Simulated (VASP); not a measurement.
# Si32Ag (a cell with a defect) in VASP: notebook, part 2 of 2

VASP 6.6.1. The steps go on from the part before.

### 4 Single point, LDA

INCAR

```
PREC = Accurate
ENCUT = 400
EDIFF = 1E-6
ISMEAR = -1
SIGMA = 0.01
LREAL = Auto
LASPH = T
NELM = 120
ALGO = Normal
ISIF = 2
LWAVE = F
LCHARG = F
NELECT = 138.0
NBANDS = 92
GGA_COMPAT = F
```

KPOINTS

```
Automatic mesh
0
Gamma
  1 1 1
  0.25 0.25 0.25
```

POSCAR

```
Si32Ag
1.0
   -5.4697269702      5.4697269702      5.4697269702
    5.4697269702     -5.4697269702      5.4697269702
    5.4697269702      5.4697269702     -5.4697269702
Si Ag
32 1
Direct
   -0.0018395006     -0.0001334457      0.2484957886
    0.0009108296      0.2494558574      0.0016099950
    0.0009939783      0.5014426675      0.7498294690
   -0.0017731972      0.7481755657      0.4999799124
    0.2481663258     -0.0000255010     -0.0017314149
    0.2497826543      0.2517127842      0.7516720533
    0.2481120012      0.4985667976      0.5000218772
    0.2354191698      0.7361209601      0.2357954510
    0.4994483486      0.0000834010      0.7642824181
    0.4995283153      0.2641388750      0.5001270424
    0.4995371233      0.4986545189      0.2485763367
    0.4996312339      0.7482768124     -0.0011615668
    0.7640107161     -0.0000147875      0.4999153491
    0.7514599883      0.2519534860      0.2504091603
    0.7495154664      0.5012905012      0.0012831843
    0.7513526755      0.7504764415      0.7519560716
    0.0098036067     -0.0000765934      0.5001670198
   -0.0002789195      0.2499229559      0.2502463265
   -0.0100306485      0.4898760663     -0.0098302642
   -0.0004467039      0.7500338655      0.7500768475
    0.2450448905      0.0001421934      0.2452229468
    0.2495851605      0.2500194134      0.0000334523
    0.2494986296      0.5000369940      0.7499567920
    0.2452704037      0.7455329402      0.5000161285
    0.5000647089      0.0000362899      0.0102221646
    0.4994584675      0.2543917862      0.7544746109
    0.4999032941      0.5100563056      0.5003678459
    0.4997235657      0.7456785169      0.2458419908
    0.7540367979     -0.0000204069      0.7543265656
    0.7541935735      0.2544434588      0.5000236516
    0.7495037320      0.5001995056      0.2498935369
    0.7495277484      0.7498702909      0.0000962087
    0.5000330365      0.0000782150      0.5001602156
```

Potentials or basis: VASP PAW LDA potentials, release 64 (Si, Ag).

The run is started by

```console
$ cat potpaw_LDA.64/Si/POTCAR potpaw_LDA.64/Ag/POTCAR > POTCAR
$ mpirun -np 1 vasp_std > vasp.out
```

OUTCAR:

```text
PREC = Accurate
   ENCUT = 400
   EDIFF = 1E-6
   ISMEAR = -1
   LREAL = Auto
   LASPH = T
   NELM = 120
   ISIF = 2
   NELECT = 138.0

 ion  position               nearest neighbor table
   1  0.998  1.000  0.248-  21 2.35  17 2.35  18 2.36  32 2.36
   2  0.001  0.249  0.002-  29 2.35  19 2.35  18 2.36  22 2.36
   3  0.001  0.501  0.750-  30 2.35  19 2.35  23 2.36  20 2.36
   4  0.998  0.748  0.500-  24 2.35  17 2.35  31 2.36  20 2.36
   5  0.248  1.000  0.998-  21 2.35  25 2.35  20 2.36  22 2.36
   6  0.250  0.252  0.752-  26 2.35  17 2.35  23 2.36  22 2.36
   7  0.248  0.499  0.500-  24 2.35  27 2.35  18 2.36  23 2.36
   8  0.235  0.736  0.236-  19 2.33  21 2.44  28 2.44  24 2.44  33 2.50
   9  0.499  0.000  0.764-  25 2.33  26 2.44  24 2.44  29 2.45  33 2.50
  10  0.500  0.264  0.500-  27 2.33  26 2.44  21 2.44  30 2.45  33 2.50
  11  0.500  0.499  0.249-  28 2.35  27 2.35  31 2.36  22 2.36
  12  0.500  0.748  0.999-  28 2.35  25 2.35  32 2.36  23 2.36
  13  0.764  1.000  0.500-  17 2.33  28 2.44  30 2.44  29 2.44  33 2.50
  14  0.751  0.252  0.250-  30 2.35  25 2.35  18 2.36  31 2.36
  15  0.750  0.501  0.001-  26 2.35  19 2.35  32 2.36  31 2.36
  16  0.751  0.750  0.752-  29 2.35  27 2.35  32 2.36  20 2.36
  17  0.010  1.000  0.500-  13 2.33   6 2.35   1 2.35   4 2.35
  18  1.000  0.250  0.250-   2 2.36   7 2.36   1 2.36  14 2.36
  19  0.990  0.490  0.990-   8 2.33   3 2.35   2 2.35  15 2.35
  20  1.000  0.750  0.750-   5 2.36  16 2.36   3 2.36   4 2.36
  21  0.245  0.000  0.245-   1 2.35   5 2.35   8 2.44  10 2.44  33 2.79
  22  0.250  0.250  0.000-   5 2.36   6 2.36   2 2.36  11 2.36
  23  0.249  0.500  0.750-   3 2.36   7 2.36   6 2.36  12 2.36
  24  0.245  0.746  0.500-   4 2.35   7 2.35   9 2.44   8 2.44  33 2.78
  25  0.500  0.000  0.010-   9 2.33  12 2.35  14 2.35   5 2.35
  26  0.499  0.254  0.754-   6 2.35  15 2.35   9 2.44  10 2.44  33 2.79
  27  0.500  0.510  0.500-  10 2.33  16 2.35   7 2.35  11 2.35
  28  0.500  0.746  0.246-  12 2.35  11 2.35  13 2.44   8 2.44  33 2.78
  29  0.754  1.000  0.754-  16 2.35   2 2.35  13 2.44   9 2.45  33 2.78
  30  0.754  0.254  0.500-   3 2.35  14 2.35  13 2.44  10 2.45  33 2.78
  31  0.750  0.500  0.250-   4 2.36  15 2.36  11 2.36  14 2.36
  32  0.750  0.750  0.000-  12 2.36  16 2.36  15 2.36   1 2.36
  33  0.500  0.000  0.500-  13 2.50  10 2.50   8 2.50   9 2.50  29 2.78  28 2.78  30 2.78  24 2.78
                            26 2.79  21 2.79

  LATTYP: Found a body centered cubic cell.
 ALAT       =    10.9394539404

  Lattice vectors:

 A1 = (  -5.4697269702,   5.4697269702,   5.4697269702)
 A2 = (   5.4697269702,  -5.4697269702,   5.4697269702)
 A3 = (   5.4697269702,   5.4697269702,  -5.4697269702)

Analysis of symmetry for initial positions (statically):
=====================================================================
 Subroutine PRICEL returns:
 Original cell was already a primitive cell.

 Routine SETGRP: Setting up the symmetry group for a
 body centered cubic supercell.

 Subroutine GETGRP returns: Found  1 space group operations
 (whereof  1 operations were pure point group operations)
 out of a pool of 48 trial point group operations.

The static configuration has the point symmetry C_1 .

Analysis of symmetry for dynamics (positions and initial velocities):
=====================================================================
 Subroutine PRICEL returns:
 Original cell was already a primitive cell.

 Routine SETGRP: Setting up the symmetry group for a
 body centered cubic supercell.

 Subroutine GETGRP returns: Found  1 space group operations
[... 124 lines left out ...]
   number of dos      NEDOS =    301   number of ions     NIONS =     33
   total plane-waves  NPLWV = 262144
   dimension x,y,z NGX =    64 NGY =   64 NGZ =   64
   dimension x,y,z NGXF=   128 NGYF=  128 NGZF=  128
   ions per type =              32   1
   NGX,Y,Z   is equivalent  to a cutoff of  11.23, 11.23, 11.23 a.u.
   NGXF,Y,Z  is equivalent  to a cutoff of  22.46, 22.46, 22.46 a.u.
 SYSTEM =  unknown system
   PREC   = accura    normal or accurate (medium, high low for compatibility)
   ISTART =      0    job   : 0-new  1-cont  2-samecut
   ICHARG =      2    charge: 1-file 2-atom 10-const
   ISPIN  =      1    spin polarized calculation?
   LNONCOLLINEAR =      F non collinear calculations
   LSORBIT =      F    spin-orbit coupling
   LASPH  =      T    aspherical Exc in radial PAW
   ENCUT  =  400.0 eV  29.40 Ry    5.42 a.u.  15.45 15.45 15.45*2*pi/ulx,y,z
   NELM   =    120;   NELMIN=  2; NELMDL= -5     # of ELM steps
   EDIFF  = 0.1E-05   stopping-criterion for ELM
   LREAL  =      T    real-space projection
   EDIFFG = 0.1E-04   stopping-criterion for IOM
   NSW    =      0    number of steps for IOM
   IBRION =     -1    ionic relax: 0-MD 1-quasi-New 2-CG
   NFREE  =      0    steps in history (QN), initial steepest desc. (CG)
   ISIF   =      2    stress and relaxation
   ISYM   =      2    0-nonsym 1-usesym 2-fastsym
   POTIM  = 0.5000    time-step for ionic-motion
   TEBEG  =    0.0;   TEEND  =   0.0 temperature during run
   PSTRESS=    0.0 pullay stress
   NELECT =     138.0000    total number of electrons
   NUPDOWN=      -1.0000    fix difference up-down
   EMIN   =  10.00;   EMAX   =-10.00  energy-range for DOS
   EFERMI =   0.00;   METHOD = LEGACY
   ISMEAR =    -1;   SIGMA  =   0.01  broadening in eV -4-tet -1-fermi 0-gaus
   EFERMI_NEDOS =   21; number of points for ismear=-14 and -15
   IALGO  =     38    algorithm
   IMIX   =      4    mixing-type and parameters
     AMIX     =   0.40;   BMIX     =  1.00
     AMIX_MAG =   1.60;   BMIX_MAG =  1.00
  volume/ion in A,a.u.               =      19.84       133.86
  Fermi-wavevector in a.u.,A,eV,Ry     =   0.974351  1.841257 12.916832  0.949360
  Thomas-Fermi vector in A             =   2.104804
   LORBIT       =      0    0 simple, 1 ext, 2 COOP (PROOUT), +10 PAW based schemes
   GGA     = CA    functional components
   LHFCALC =     F    Hartree Fock is set to
   AEXX    =    0.0000 exact exchange contribution
   IVDW    =     0    specifies the selected vdW correction
   LEPSILON=     F    determine dielectric tensor
   LRPA    =     F    only Hartree local field effects (RPA)
 non-spin polarized calculation
  energy-cutoff  :      400.00
  volume of cell :      654.57
 maximum number of plane-waves:     11872
 NGX is ok and might be reduce to    64
   NGX = 31   NGY = 31   NGZ = 31

 number of electron     137.9999983 magnetization

 Free energy of the ion-electron system (eV)
  ---------------------------------------------------
  ext. energy  EPLUGINS =         0.00000000
  ---------------------------------------------------
  free energy    TOTEN  =      -195.89846004 eV

  energy without entropy =     -195.89846004  energy(sigma->0) =     -195.89846004

 E-fermi :   5.5821     XC(G=0):  -9.6618

 val. band max:        5.3184801559   @ k =   0.2500   0.2500   0.2500
 cond. band min:       6.7254640488   @ k =   0.2500   0.2500   0.2500
 fundamental gap:      1.4069838928
 Fermi energy:         5.5821022404

 k-point     1 :       0.2500    0.2500    0.2500
  band No.  band energies     occupation
      1      -5.3962      2.00000
      2      -5.1768      2.00000
      3      -5.1754      2.00000
      4      -5.1749      2.00000
      5      -3.4926      2.00000
      6      -3.4476      2.00000
[... 73 lines left out ...]
     80       7.3429      0.00000
     81       7.3449      0.00000
 [bands above 81 left out]

------------------------ aborting loop because EDIFF is reached ----------------------------------------

  FORCE on cell =-STRESS in cart. coord.  units (eV):
  Direction    XX          YY          ZZ          XY          YZ          ZX
  --------------------------------------------------------------------------------------
  -------------------------------------------------------------------------------------
  Total      -15.7192025    -15.7212514    -15.7173009      0.0029206     -0.0051098     -0.0046744
  in kB      -38.4754895    -38.4805047    -38.4708351      0.0071487     -0.0125072     -0.0114415
  external PRESSURE =     -38.4756098 kB  Pullay stress =       0.0000000 kB

 VOLUME and BASIS-vectors are now :
 -----------------------------------------------------------------------------
  energy-cutoff  :      400.00
  volume of cell :      654.57
      direct lattice vectors                 reciprocal lattice vectors
    -5.469726970  5.469726970  5.469726970     0.000000000  0.091412241  0.091412241
     5.469726970 -5.469726970  5.469726970     0.091412241  0.000000000  0.091412241
     5.469726970  5.469726970 -5.469726970     0.091412241  0.091412241  0.000000000

 POSITION                                       TOTAL-FORCE (eV/Angst)
 -----------------------------------------------------------------------------------
      1.36854      1.34987      9.56946        -0.009506      0.002740      0.008917
      1.36828     -1.35067      1.36063        -0.010755     -0.014118      0.014345
      6.83868      1.36404     -1.35317        -0.004234     -0.000406     -0.010387
      1.36704      4.10247      6.81759         0.002216      0.005418      0.009014
      9.57244      1.34807      1.36673         0.017132      0.018562     -0.006417
      4.12200      4.10088     -1.36840         0.000170      0.006158      0.005456
[... 25 lines left out ...]
      0.00240     -0.00135      8.20077         0.002269      0.004105      0.004513
      0.00112      5.47036     -0.00027         0.001986     -0.004491     -0.003706
 -----------------------------------------------------------------------------------
    total drift:                                0.001369     -0.007790     -0.002344

  FREE ENERGIE OF THE ION-ELECTRON SYSTEM (eV)
  ---------------------------------------------------
  free  energy   TOTEN  =      -195.8984600401 eV

  energy  without entropy=     -195.8984600401  energy(sigma->0) =     -195.89846004
```

Run time: 96 s. Hardware: 1 thread of Intel Xeon 8481C, shared host; peak memory 0.42 GiB.

Results:

| Item | Value |
| --- | --- |
| Free energy | -195.8985 eV |
| Largest force | 0.170 eV/Å |

Forces in eV/Å, atoms in the order of the input:
```
Si  -0.010  0.003  0.009
Si  -0.011 -0.014  0.014
Si  -0.004  0.000 -0.010
Si   0.002  0.005  0.009
Si   0.017  0.019 -0.006
Si   0.000  0.006  0.005
Si   0.009 -0.001  0.011
Si   0.094  0.101  0.090
Si  -0.109 -0.088  0.097
Si  -0.108  0.092 -0.091
Si   0.000 -0.003  0.006
Si  -0.002 -0.003 -0.004
Si   0.096 -0.084 -0.089
Si   0.004  0.002 -0.009
Si  -0.007 -0.002 -0.004
Si  -0.003 -0.009  0.002
Si   0.004 -0.008 -0.009
Si   0.005 -0.004 -0.005
Si   0.016 -0.004  0.001
Si  -0.008 -0.001  0.002
Si   0.002  0.083 -0.002
Si   0.001  0.002 -0.001
Si   0.003  0.006  0.005
Si   0.003 -0.006  0.067
Si   0.000 -0.019  0.002
Si  -0.066  0.006  0.004
Si  -0.008 -0.002 -0.007
Si   0.064 -0.007 -0.003
Si   0.011 -0.071 -0.002
Si   0.007 -0.005 -0.074
Si  -0.007  0.008 -0.008
Si   0.002  0.004  0.005
Ag   0.002 -0.004 -0.004
```

Levels at points of the mesh, in eV from the Fermi level:
| k point | band 66 | band 67 | band 68 | band 69 | band 70 | band 71 | band 72 | band 73 |
| --- | --- | --- | --- | --- | --- | --- | --- | --- |
| (0.25, 0.25, 0.25) | -0.37 | -0.37 | -0.26 | -0.26 | 1.14 | 1.63 | 1.63 | 1.63 |

Caveat: the k points lie up to 0.81 Å⁻¹ apart, too coarse for converged energies, forces and pressures; the cell carries a net charge on a neutralising background, which shifts energy and pressure; the cell is charged against a uniform background, so pressure and absolute levels hang on convention.
